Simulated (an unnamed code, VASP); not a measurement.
# Cross-check of Li2O between VASP and the unnamed code, part 2 of 3

One calculation is typed for both programs; each brings its own data sets and cutoff. How far apart do they land? The cell is taken from a series of VASP runs on this material, whose earlier steps may have relaxed, scaled or displaced it; both programs get it as it stands.

VASP 6.6.1 and the unnamed code.

So far: Starting point; the unnamed code: elastic constants, LDA.

### Step 3. VASP: elastic constants, LDA

Level of this step: LDA; plane waves and PAW (O, Li_sv) (VASP).

The same cell, functional (in two slightly different forms), mesh and smearing now go to VASP, with its own data sets and cutoff.

Lines of VASP's logs that name or quote its potential files are left out.

Contents of INCAR:

```
SYSTEM = Li2O
PREC = Accurate
ENCUT = 1000
EDIFF = 1E-08
NELM = 100
ISMEAR = 0
SIGMA = 0.03
LREAL = .FALSE.
ALGO = Normal
GGA = CA
NBANDS = 12
LORBIT = 11
LWAVE = .FALSE.
LCHARG = .FALSE.
KPAR = 4
IBRION = 6
NFREE = 2
POTIM = 0.015
ISIF = 3
NSW = 1
```

Contents of POSCAR:

```
Li2O
1.0
    0.0000000000      2.2424148269      2.2424148269
    2.2424148269      0.0000000000      2.2424148269
    2.2424148269      2.2424148269      0.0000000000
O Li
1 2
Direct
    0.0000000000      0.0000000000      0.0000000000
    0.7500000000      0.7500000000      0.7500000000
    0.2500000000      0.2500000000      0.2500000000
```

Contents of KPOINTS:

```
Automatic mesh
0
Gamma
10 10 10
0 0 0
```

The projector-augmented-wave data sets are O and Li_sv (LDA family, release 64).

The run is started by

```console
mpirun -np 4 vasp_std
```

Numbers of over 12 decimals in the logs are rounded to 6 here.

The log of the run:

```text
[banner, memory and clock lines left out]
running    4 mpi-ranks, on    1 nodes
 distrk:  each k-point on    1 cores,    4 groups
 distr:  one band on    1 cores,    1 groups

 POSCAR found type information on POSCAR O Li
 POSCAR found :  2 types and       3 ions
 LDA part: xc-table for (Slater(with rela. corr.)+CA(PZ))
 , standard interpolation
 POSCAR, INCAR and KPOINTS ok, starting setup
 FFT: planning ... GRIDC
 FFT: planning ... GRID_SOFT
 FFT: planning ... GRID
 WAVECAR not read
 entering main loop
       N       E                     dE             d eps       ncg     rms          rms(c)
DAV:   1     0.668820379111E+02    0.66882E+02   -0.87764E+03  1128   0.171E+03
DAV:   2    -0.113149918455E+02   -0.78197E+02   -0.74471E+02  1308   0.322E+02
DAV:   3    -0.173459434223E+02   -0.60310E+01   -0.59670E+01  1984   0.675E+01
DAV:   4    -0.175094590992E+02   -0.16352E+00   -0.16338E+00  1368   0.106E+01
DAV:   5    -0.175116983531E+02   -0.22393E-02   -0.22392E-02  1528   0.103E+00    0.729E+00
DAV:   6    -0.158381879310E+02    0.16735E+01   -0.80901E+00  1148   0.162E+01    0.275E+00
DAV:   7    -0.157861752133E+02    0.52013E-01   -0.19115E-01  1320   0.333E+00    0.143E+00
DAV:   8    -0.157626889026E+02    0.23486E-01   -0.65766E-02  1448   0.242E+00    0.361E-01
DAV:   9    -0.157613500377E+02    0.13389E-02   -0.55954E-03  1304   0.679E-01    0.101E-01
DAV:  10    -0.157614498555E+02   -0.99818E-04   -0.27755E-04  1328   0.154E-01    0.361E-02
DAV:  11    -0.157614333243E+02    0.16531E-04   -0.25975E-05  1292   0.621E-02    0.780E-03
DAV:  12    -0.157614331764E+02    0.14795E-06   -0.30532E-06  1532   0.200E-02    0.368E-03
DAV:  13    -0.157614330748E+02    0.10157E-06   -0.11924E-06  1372   0.101E-02    0.954E-04
DAV:  14    -0.157614330720E+02    0.28067E-08   -0.16530E-08  1204   0.134E-03
   1 F= -.15761433E+02 E0= -.15761433E+02  d E =-.254047E-37
[... from here on, the cycles between the ionic steps are left out ...]
   2 F= -.15759048E+02 E0= -.15759048E+02  d E =-.432044E-14
   3 F= -.15756455E+02 E0= -.15756455E+02  d E =-.876025E-22
   8 F= -.15760327E+02 E0= -.15760327E+02  d E =-.268996E-33
   9 F= -.15760327E+02 E0= -.15760327E+02  d E =-.263641E-33
  10 F= -.15760327E+02 E0= -.15760327E+02  d E =-.266043E-33
  11 F= -.15760327E+02 E0= -.15760327E+02  d E =-.264884E-33
  12 F= -.15760327E+02 E0= -.15760327E+02  d E =-.265898E-33
  13 F= -.15760327E+02 E0= -.15760327E+02  d E =-.265207E-33
  14 F= -.15760706E+02 E0= -.15760706E+02  d E =-.629323E-38
  15 F= -.15760706E+02 E0= -.15760706E+02  d E =-.622435E-38
  16 F= -.15760791E+02 E0= -.15760791E+02  d E =-.503808E-34
 Finite differences progress:
  Degree of freedom:   8/  8
  Displacement:        1/  2
  Total:              15/ 16
 bond charge predicted
       N       E                     dE             d eps       ncg     rms          rms(c)
DAV:   1    -0.157604746796E+02    0.31672E-03   -0.24112E+00  4216   0.143E+01    0.561E-02
DAV:   2    -0.157608175692E+02   -0.34289E-03   -0.40304E-03  4648   0.770E-01    0.345E-02
DAV:   3    -0.157607915714E+02    0.25998E-04   -0.94770E-05  5556   0.102E-01    0.591E-03
DAV:   4    -0.157607914852E+02    0.86211E-07   -0.82678E-06  4952   0.260E-02    0.327E-03
DAV:   5    -0.157607914092E+02    0.75941E-07   -0.28021E-07  5640   0.552E-03    0.115E-03
DAV:   6    -0.157607914094E+02   -0.15143E-09   -0.60878E-08  5008   0.255E-03
  17 F= -.15760791E+02 E0= -.15760791E+02  d E =-.509786E-34
 Finite differences progress:
  Degree of freedom:   8/  8
  Displacement:        2/  2
  Total:              16/ 16
```

Parts of OUTCAR (step 3):

```text
ion  position               nearest neighbor table
   1  0.000  0.000  0.000-   2 1.94   2 1.94   2 1.94   2 1.94   3 1.94   3 1.94   3 1.94   3 1.94

  LATTYP: Found a face centered cubic cell.
 ALAT       =     4.4848296538

 Subroutine GETGRP returns: Found 48 space group operations
 (whereof 48 operations were pure point group operations)

The static configuration has the point symmetry O_h .

 Found     47 irreducible k-points:

   k-points           NKPTS =     47   k-points in BZ     NKDIM =     47   number of bands    NBANDS=     12

   dimension x,y,z NGX =    36 NGY =   36 NGZ =   36
   dimension x,y,z NGXF=    72 NGYF=   72 NGZF=   72

   ENCUT  = 1000.0 eV  73.50 Ry    8.57 a.u.   8.18  8.18  8.18*2*pi/ulx,y,z

   NELECT =      12.0000    total number of electrons

 k-points in reciprocal lattice and weights: Automatic mesh
   0.00000000  0.00000000  0.00000000       0.001
   0.10000000  0.00000000  0.00000000       0.008
   0.20000000  0.00000000  0.00000000       0.008
   0.30000000  0.00000000  0.00000000       0.008
   0.40000000  0.00000000  0.00000000       0.008
   0.50000000  0.00000000  0.00000000       0.004
   0.10000000  0.10000000  0.00000000       0.006
   0.20000000  0.10000000  0.00000000       0.024
   0.30000000  0.10000000  0.00000000       0.024
[...]
-0.30000000  0.40000000  0.20000000       0.024
  -0.30000000  0.50000000  0.20000000       0.012

 average (electrostatic) potential at core
       1 -71.5876       2 -62.6028       3 -62.6029

 E-fermi :   1.9063

 k-point     1 :       0.0000    0.0000    0.0000
  band No.  band energies     occupation
    ...
      2     -39.6129      2.00000
      3     -13.6006      2.00000
      4       1.6271      2.00000
      5       1.6435      2.00000
      6       1.6589      2.00000
      7       7.5705      0.00000
      8      13.7253      0.00000
      9      13.7272      0.00000
     10      13.7300      0.00000
     11      21.2443      0.00000
    ...

 k-point     2 :       0.1000    0.0000    0.0000
  band No.  band energies     occupation
    ...
      2     -39.6228      2.00000
      3     -13.5812      2.00000
      4       1.2847      2.00000
      5       1.5720      2.00000
      6       1.5943      2.00000
      7       7.8284      0.00000
      8      13.8016      0.00000
      9      13.8888      0.00000
     10      13.8898      0.00000
     11      20.1871      0.00000
    ...

 k-point     3 :       0.2000    0.0000    0.0000
  band No.  band energies     occupation
    ...
      2     -39.6521      2.00000
      3     -13.5282      2.00000
      4       0.4282      2.00000
      5       1.4343      2.00000
      6       1.4580      2.00000
      7       8.4910      0.00000
      8      13.8705      0.00000
      9      14.1753      0.00000
     10      14.1996      0.00000
     11      19.1375      0.00000
    ...

  Total        0.0849554      0.0838377      0.0838377      0.0000000     -0.0120615      0.0000000
  in kB        6.0356467      5.9562354      5.9562354      0.0000000     -0.8569060      0.0000000
  external PRESSURE =       5.9827059 kB  Pullay stress =       0.0000000 kB

  energy-cutoff  :     1000.00
  volume of cell :       22.55
      direct lattice vectors                 reciprocal lattice vectors
     0.000000000  2.242414827  2.242414827    -0.222973909  0.222973909  0.222973909
     2.242414827  0.000000000  2.242414827     0.222973909 -0.222973909  0.222973909
     2.242414827  2.242414827  0.000000000     0.222973909  0.222973909 -0.222973909

 POSITION                                       TOTAL-FORCE (eV/Angst)
 -----------------------------------------------------------------------------------
      0.00000      0.00000      0.00000        -0.048433      0.000000      0.000000
      3.34862      3.36362      3.36362         0.085605      0.000000      0.000000
      1.12121      1.12121      1.12121        -0.037172      0.000000      0.000000
 -----------------------------------------------------------------------------------
    total drift:                               -0.000029     -0.000000     -0.000000

  FREE ENERGIE OF THE ION-ELECTRON SYSTEM (eV)
  ---------------------------------------------------
  free  energy   TOTEN  =       -15.7607914094 eV

  energy  without entropy=      -15.7607914094  energy(sigma->0) =      -15.76079141

  SYMMETRIZED ELASTIC MODULI (kBar)
 Direction    XX          YY          ZZ          XY          YZ          ZX
 --------------------------------------------------------------------------------
 XX        2319.1385    276.2064    276.2064      0.0000      0.0000      0.0000
 YY         276.2064   2319.1385    276.2064      0.0000     -0.0000     -0.0000
 ZZ         276.2064    276.2064   2319.1385      0.0000      0.0000      0.0000
 XY           0.0000      0.0000      0.0000    699.6016      0.0000      0.0000
 YZ           0.0000     -0.0000      0.0000      0.0000    699.6016      0.0000
 ZX           0.0000     -0.0000      0.0000      0.0000      0.0000    699.6016
 --------------------------------------------------------------------------------

 Eigenvectors and eigenvalues of the dynamical matrix
 ----------------------------------------------------

   1 f  =   16.896110 THz   106.161389 2PiTHz  563.593557 cm-1    69.876664 meV
             X         Y         Z           dx          dy          dz
      0.000000  0.000000  0.000000     0.000000   -0.000000   -0.000000
      3.363622  3.363622  3.363622    -0.693148   -0.138139    0.021535
      1.121207  1.121207  1.121207     0.693148    0.138139   -0.021535

   2 f  =   16.896110 THz   106.161389 2PiTHz  563.593557 cm-1    69.876664 meV
             X         Y         Z           dx          dy          dz
      0.000000  0.000000  0.000000     0.000000   -0.000000   -0.000000
      3.363622  3.363622  3.363622     0.108588   -0.463341    0.522995
      1.121207  1.121207  1.121207    -0.108588    0.463341   -0.522995

   3 f  =   16.896110 THz   106.161389 2PiTHz  563.593557 cm-1    69.876664 meV
             X         Y         Z           dx          dy          dz
      0.000000  0.000000  0.000000    -0.000000    0.000000    0.000000
      3.363622  3.363622  3.363622    -0.088060    0.515978    0.475407
      1.121207  1.121207  1.121207     0.088060   -0.515978   -0.475407

   4 f  =   14.536241 THz    91.333898 2PiTHz  484.876817 cm-1    60.117036 meV
             X         Y         Z           dx          dy          dz
      0.000000  0.000000  0.000000     0.147156   -0.549435   -0.379201
      3.363622  3.363622  3.363622    -0.111092    0.414783    0.286269
      1.121207  1.121207  1.121207    -0.111092    0.414783    0.286269

   5 f  =   14.536241 THz    91.333898 2PiTHz  484.876817 cm-1    60.117036 meV
             X         Y         Z           dx          dy          dz
      0.000000  0.000000  0.000000    -0.658435   -0.183528    0.010400
      3.363622  3.363622  3.363622     0.497070    0.138550   -0.007851
      1.121207  1.121207  1.121207     0.497070    0.138550   -0.007851

   6 f  =   14.536241 THz    91.333898 2PiTHz  484.876817 cm-1    60.117036 meV
             X         Y         Z           dx          dy          dz
      0.000000  0.000000  0.000000    -0.110161    0.362996   -0.568705
      3.363622  3.363622  3.363622     0.083164   -0.274035    0.429331
      1.121207  1.121207  1.121207     0.083164   -0.274035    0.429331

   7 f/i=    0.004451 THz     0.027968 2PiTHz    0.148479 cm-1     0.018409 meV
             X         Y         Z           dx          dy          dz
      0.000000  0.000000  0.000000     0.729814   -0.006431    0.001565
      3.363622  3.363622  3.363622     0.483368   -0.004259    0.001037
      1.121207  1.121207  1.121207     0.483368   -0.004259    0.001037

   8 f/i=    0.004451 THz     0.027968 2PiTHz    0.148479 cm-1     0.018409 meV
             X         Y         Z           dx          dy          dz
      0.000000  0.000000  0.000000     0.005791    0.704034    0.192290
      3.363622  3.363622  3.363622     0.003835    0.466293    0.127357
      1.121207  1.121207  1.121207     0.003835    0.466293    0.127357

   9 f/i=    0.004451 THz     0.027968 2PiTHz    0.148479 cm-1     0.018409 meV
             X         Y         Z           dx          dy          dz
      0.000000  0.000000  0.000000     0.003204    0.192270   -0.704056
      3.363622  3.363622  3.363622     0.002122    0.127343   -0.466308
      1.121207  1.121207  1.121207     0.002122    0.127343   -0.466308

 ELASTIC MODULI CONTR FROM IONIC RELAXATION (kBar)
 Direction    XX          YY          ZZ          XY          YZ          ZX
 --------------------------------------------------------------------------------
 XX          -0.0000     -0.0000     -0.0000     -0.0000      0.0000     -0.0000
 YY          -0.0000     -0.0000     -0.0000     -0.0000      0.0000     -0.0000
 ZZ          -0.0000     -0.0000     -0.0000      0.0000      0.0000     -0.0000
 XY          -0.0000     -0.0000      0.0000    -11.0730     -0.0000      0.0000
 YZ           0.0000      0.0000      0.0000     -0.0000    -11.0730      0.0000
 ZX          -0.0000     -0.0000     -0.0000      0.0000      0.0000    -11.0730
 --------------------------------------------------------------------------------

 TOTAL ELASTIC MODULI (kBar)
 Direction    XX          YY          ZZ          XY          YZ          ZX
 --------------------------------------------------------------------------------
 XX        2319.1385    276.2064    276.2064      0.0000      0.0000      0.0000
 YY         276.2064   2319.1385    276.2064      0.0000     -0.0000     -0.0000
 ZZ         276.2064    276.2064   2319.1385      0.0000      0.0000      0.0000
 XY           0.0000      0.0000      0.0000    688.5286     -0.0000      0.0000
 YZ           0.0000     -0.0000      0.0000     -0.0000    688.5286      0.0000
 ZX           0.0000     -0.0000      0.0000      0.0000      0.0000    688.5286
 --------------------------------------------------------------------------------

 total charge
# of ion       s       p       d       tot
------------------------------------------
    1        1.518   3.516   0.000   5.034
    2        2.043   0.124   0.000   2.167
    3        2.043   0.124   0.000   2.167
--------------------------------------------------
tot          5.604   3.763   0.000   9.367

[... 3 further parts left out ...]
```

The last energy, forces, stress and levels in OUTCAR belong to the last displaced cell, not to the cell of POSCAR.

### Step 4. Differences

Known differences besides the potentials themselves: the two LDA forms differ slightly; the cutoff is 420 eV in the unnamed code and 1000 eV in VASP; VASP's log shows a relativistic correction to its local exchange, the unnamed code's none. Total energies have different zeros and are not compared.

The two programs side by side:

```tsv
quantity	unnamed code	VASP	difference
C11 (GPa)	232.6	231.9	+0.29 %
C22 (GPa)	232.6	231.9	+0.29 %
C33 (GPa)	232.6	231.9	+0.29 %
C12 (GPa)	27.8	27.6	+0.58 %
C13 (GPa)	27.8	27.6	+0.58 %
C23 (GPa)	27.8	27.6	+0.58 %
C44 (GPa)	68.7	68.8	-0.25 %
C55 (GPa)	68.7	68.8	-0.25 %
C66 (GPa)	68.7	68.8	-0.25 %
```

(Part 2 of 3 ends here.)

[Lines on the potential files, build, host, timing and source positions are cut from VASP's logs without a mark.]

[Logs are printed without paths, hosts, clocks, repeated set-up lines and the standing remarks that a program may print on its own settings, such as how far it seeks lower states.]

[Hosts, paths, dates, database ids (printed as entryN), source tags and the programs' standing remarks are cut or masked in the printed files.]
